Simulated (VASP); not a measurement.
# Hf3Ge (I4/mmm) in VASP: single point with PBEsol

Aim: the single point of Hf3Ge with PBEsol.

All numbers are computed with VASP 6.6.1; they aren't measurements. Logs are shortened: lines on timing, memory, paths and dates and some standing lists are left out, and cuts for length are marked.

## (1) The cell of the first run

The structure is tetragonal, space group I4/mmm (No. 139). Conventional cell: a = 4.192 Å, b = 4.192 Å, c = 9.153 Å, α = 90.00°, β = 90.00°, γ = 90.00°. Hf (site symmetry -4m2) has 8 Hf at 2.96 to 3.10 Å and 4 Ge at 3.10 Å within 3.9 Å. Within 3.9 Å of Hf (site symmetry 4/mmm) lie 4 Ge at 2.96 Å and 8 Hf at 3.10 Å. Within 3.9 Å of Ge (site symmetry 4/mmm) lie 12 Hf at 2.96 to 3.10 Å.

## (2) Single point, PBEsol (strain +0.0150 x Voigt [1, 1, 0, 0, 0, 0])

The input, INCAR:

```
PREC = Accurate
ENCUT = 520
EDIFF = 1E-6
ISMEAR = 0
SIGMA = 0.15
LREAL = F
LASPH = T
NELM = 80
ALGO = Fast
ISIF = 2
LWAVE = F
LCHARG = F
GGA = PS
NBANDS = 30
```

The input, KPOINTS:

```
regular mesh
0
Gamma
  16 16 16
```

The input, POSCAR:

```
Hf3Ge
1.0
   -2.0958903216      2.0958903216      4.5765331001
    2.0958903216     -2.0958903216      4.5765331001
    2.0958903216      2.0958903216     -4.5765331001
Hf Ge
3 1
Direct
    0.7500000000      0.2500000000      0.5000000000
    0.2500000000      0.7500000000      0.5000000000
    0.5000000000      0.5000000000      0.0000000000
    0.0000000000      0.0000000000      0.0000000000
```

Potentials or basis: VASP PAW PBE potentials, release 64 (Hf_pv, Ge_d).

On the command line:

```console
$ cat potpaw_PBE.64/Hf_pv/POTCAR potpaw_PBE.64/Ge_d/POTCAR > POTCAR
$ mpirun -np 1 vasp_std > vasp.out
```

OUTCAR:

```text
PREC = Accurate
   ENCUT = 520
   EDIFF = 1E-6
   ISMEAR = 0
   LREAL = F
   LASPH = T
   NELM = 80
   ISIF = 2
   GGA = PS

 ion  position               nearest neighbor table
   1  0.750  0.250  0.500-   2 2.96   2 2.96   2 2.96   2 2.96   3 3.10   3 3.10   4 3.10   4 3.10
                             4 3.10   3 3.10   4 3.10   3 3.10
   2  0.250  0.750  0.500-   1 2.96   1 2.96   1 2.96   1 2.96   4 3.10   4 3.10   3 3.10   3 3.10
                             4 3.10   3 3.10   4 3.10   3 3.10
   3  0.500  0.500  0.000-   4 2.96   4 2.96   4 2.96   4 2.96   2 3.10   2 3.10   1 3.10   1 3.10
                             2 3.10   1 3.10   2 3.10   1 3.10
   4  0.000  0.000  0.000-   3 2.96   3 2.96   3 2.96   3 2.96   1 3.10   1 3.10   2 3.10   2 3.10
                             2 3.10   1 3.10   2 3.10   1 3.10

  LATTYP: Found a body centered tetragonal cell.
 ALAT       =     4.1917806432
 C/A-ratio  =     2.1835747095

  Lattice vectors:

 A1 = (  -2.0958903216,   2.0958903216,   4.5765331001)
 A2 = (   2.0958903216,  -2.0958903216,   4.5765331001)
 A3 = (   2.0958903216,   2.0958903216,  -4.5765331001)

Analysis of symmetry for initial positions (statically):
=====================================================================
 Subroutine PRICEL returns:
 Original cell was already a primitive cell.

 Routine SETGRP: Setting up the symmetry group for a
 body centered tetragonal supercell.

 Subroutine GETGRP returns: Found 16 space group operations
 (whereof 16 operations were pure point group operations)
 out of a pool of 16 trial point group operations.

The static configuration has the point symmetry D_4h.

Analysis of symmetry for dynamics (positions and initial velocities):
=====================================================================
 Subroutine PRICEL returns:
 Original cell was already a primitive cell.

 Routine SETGRP: Setting up the symmetry group for a
 body centered tetragonal supercell.

 Subroutine GETGRP returns: Found 16 space group operations
 (whereof 16 operations were pure point group operations)
 out of a pool of 16 trial point group operations.

The dynamic configuration has the point symmetry D_4h.

 Subroutine INISYM returns: Found 16 space group operations
 (whereof 16 operations are pure point group operations),
 and found     1 'primitive' translations

----------------------------------------------------------------------------------------

[... 92 lines left out ...]
   LSORBIT =      F    spin-orbit coupling
   LASPH  =      T    aspherical Exc in radial PAW
   ENCUT  =  520.0 eV  38.22 Ry    6.18 a.u.  10.14 10.14 10.14*2*pi/ulx,y,z
   NELM   =     80;   NELMIN=  2; NELMDL= -5     # of ELM steps
   EDIFF  = 0.1E-05   stopping-criterion for ELM
   LREAL  =      F    real-space projection
   EDIFFG = 0.1E-04   stopping-criterion for IOM
   NSW    =      0    number of steps for IOM
   IBRION =     -1    ionic relax: 0-MD 1-quasi-New 2-CG
   NFREE  =      0    steps in history (QN), initial steepest desc. (CG)
   ISIF   =      2    stress and relaxation
   ISYM   =      2    0-nonsym 1-usesym 2-fastsym
   POTIM  = 0.5000    time-step for ionic-motion
   TEBEG  =    0.0;   TEEND  =   0.0 temperature during run
   PSTRESS=    0.0 pullay stress
   NELECT =      44.0000    total number of electrons
   NUPDOWN=      -1.0000    fix difference up-down
   EMIN   =  10.00;   EMAX   =-10.00  energy-range for DOS
   EFERMI =   0.00;   METHOD = LEGACY
   ISMEAR =     0;   SIGMA  =   0.15  broadening in eV -4-tet -1-fermi 0-gaus
   EFERMI_NEDOS =   21; number of points for ismear=-14 and -15
   IALGO  =     68    algorithm
   IMIX   =      4    mixing-type and parameters
     AMIX     =   0.40;   BMIX     =  1.00
     AMIX_MAG =   1.60;   BMIX_MAG =  1.00
  volume/ion in A,a.u.               =      20.10       135.67
  Fermi-wavevector in a.u.,A,eV,Ry     =   1.339002  2.530346 24.394236  1.792926
  Thomas-Fermi vector in A             =   2.467428
   LORBIT       =      0    0 simple, 1 ext, 2 COOP (PROOUT), +10 PAW based schemes
   GGA     = PS    functional components
   LHFCALC =     F    Hartree Fock is set to
   AEXX    =    0.0000 exact exchange contribution
   IVDW    =     0    specifies the selected vdW correction
   LEPSILON=     F    determine dielectric tensor
   LRPA    =     F    only Hartree local field effects (RPA)
 non-spin polarized calculation
 RMM-DIIS sequential band-by-band and
 Gauss-broadening in eV      SIGMA  =   0.15
  energy-cutoff  :      520.00
  volume of cell :       80.41
 maximum number of plane-waves:      2182
 NGX is ok and might be reduce to    42
   NGX = 21   NGY = 21   NGZ = 21

 number of electron      43.9999998 magnetization

 Free energy of the ion-electron system (eV)
  ---------------------------------------------------
  ext. energy  EPLUGINS =         0.00000000
  ---------------------------------------------------
  free energy    TOTEN  =       -37.62424345 eV

  energy without entropy =      -37.59449844  energy(sigma->0) =      -37.60937094

 E-fermi :   5.6883     XC(G=0): -11.7144

 val. band max:        5.6877391224   @ k =  -0.3750   0.4375   0.3125
 cond. band min:       5.6882696949   @ k =  -0.3125  -0.3125   0.2500
 fundamental gap:      0.0005305724
 Fermi energy:         5.6882686322

 k-point     1 :       0.0000    0.0000    0.0000
  band No.  band energies     occupation
      1     -25.1696      2.00000
      2     -25.0325      2.00000
      3     -25.0325      2.00000
      4     -24.9840      2.00000
      5     -24.9840      2.00000
      6     -24.7098      2.00000
[... 781 lines left out ...]
     29       9.6230      0.00000
     30       9.7061      0.00000

 [... further k-points ...]
[... 5 lines left out ...]
  --------------------------------------------------------------------------------------
  -------------------------------------------------------------------------------------
  Total       -2.2758466     -2.2758466     -1.1634719      0.0000000     -0.0000000      0.0000000
  in kB      -45.3440043    -45.3440043    -23.1810317      0.0000000     -0.0000000      0.0000000
  external PRESSURE =     -37.9563468 kB  Pullay stress =       0.0000000 kB

 VOLUME and BASIS-vectors are now :
 -----------------------------------------------------------------------------
  energy-cutoff  :      520.00
  volume of cell :       80.41
      direct lattice vectors                 reciprocal lattice vectors
    -2.095890322  2.095890322  4.576533100     0.000000000  0.238562102  0.109253006
     2.095890322 -2.095890322  4.576533100     0.238562102  0.000000000  0.109253006
     2.095890322  2.095890322 -4.576533100     0.238562102  0.238562102  0.000000000

 POSITION                                       TOTAL-FORCE (eV/Angst)
 -----------------------------------------------------------------------------------
      0.00000      2.09589      2.28827        -0.000000      0.000000     -0.000000
      2.09589      0.00000      2.28827         0.000000     -0.000000      0.000000
      0.00000      0.00000      4.57653        -0.000000     -0.000000      0.000000
      0.00000      0.00000      0.00000        -0.000000     -0.000000      0.000000
 -----------------------------------------------------------------------------------
    total drift:                               -0.000000     -0.000000      0.000000

  FREE ENERGIE OF THE ION-ELECTRON SYSTEM (eV)
  ---------------------------------------------------
  free  energy   TOTEN  =       -37.6242434458 eV

  energy  without entropy=      -37.5944984418  energy(sigma->0) =      -37.60937094
```

stdout:

```text
POSCAR found type information on POSCAR HfGe
 POSCAR found :  2 types and       4 ions
 scaLAPACK will be used
 -----------------------------------------------------------------------------
|                                                                             |
|                                                                             |
|     You enforced a specific xc type in the INCAR file but a different       |
|     I HOPE YOU KNOW WHAT YOU ARE DOING!                                     |
|                                                                             |
 -----------------------------------------------------------------------------

 LDA part: xc-table for (Slater+PW92), standard interpolation
 POSCAR, INCAR and KPOINTS ok, starting setup
 FFT: planning ... GRIDC
 FFT: planning ... GRID_SOFT
 FFT: planning ... GRID
 WAVECAR not read
 entering main loop
WARNING in EDDRMM: call to ZHEGV failed, returncode =   8  4     23
WARNING in EDDRMM: call to ZHEGV failed, returncode =   6  3     28
WARNING in EDDRMM: call to ZHEGV failed, returncode =   6  3     25
WARNING in EDDRMM: call to ZHEGV failed, returncode =   8  4     24
WARNING in EDDRMM: call to ZHEGV failed, returncode =   8  4     24
WARNING in EDDRMM: call to ZHEGV failed, returncode =   6  3     23
WARNING in EDDRMM: call to ZHEGV failed, returncode =   8  4     25
WARNING in EDDRMM: call to ZHEGV failed, returncode =   8  4     25
WARNING in EDDRMM: call to ZHEGV failed, returncode =   6  3     23
WARNING in EDDRMM: call to ZHEGV failed, returncode =   8  4     25
```

It took 35 min on 1 thread of Intel Xeon 6975P-C (Granite Rapids), shared host; peak memory 0.82 GiB.

Results:

- Free energy: -37.6242 eV
- Pressure: -3.8 GPa
- Band gap on the k mesh: zero (band 22 reaches 6.22 eV, above the bottom of band 23 at 5.02 eV)

Stress tensor (GPa, compression positive):
```
-4.53  0.00  0.00
 0.00 -4.53  0.00
 0.00  0.00 -2.32
```

Caveat: the cell differs from its parent crystal (strain +0.0150 x Voigt [1, 1, 0, 0, 0, 0]); the PAW data sets were made with another functional, which shifts forces and pressure a little; spin-orbit coupling is left out, which moves the levels of the heavy elements.
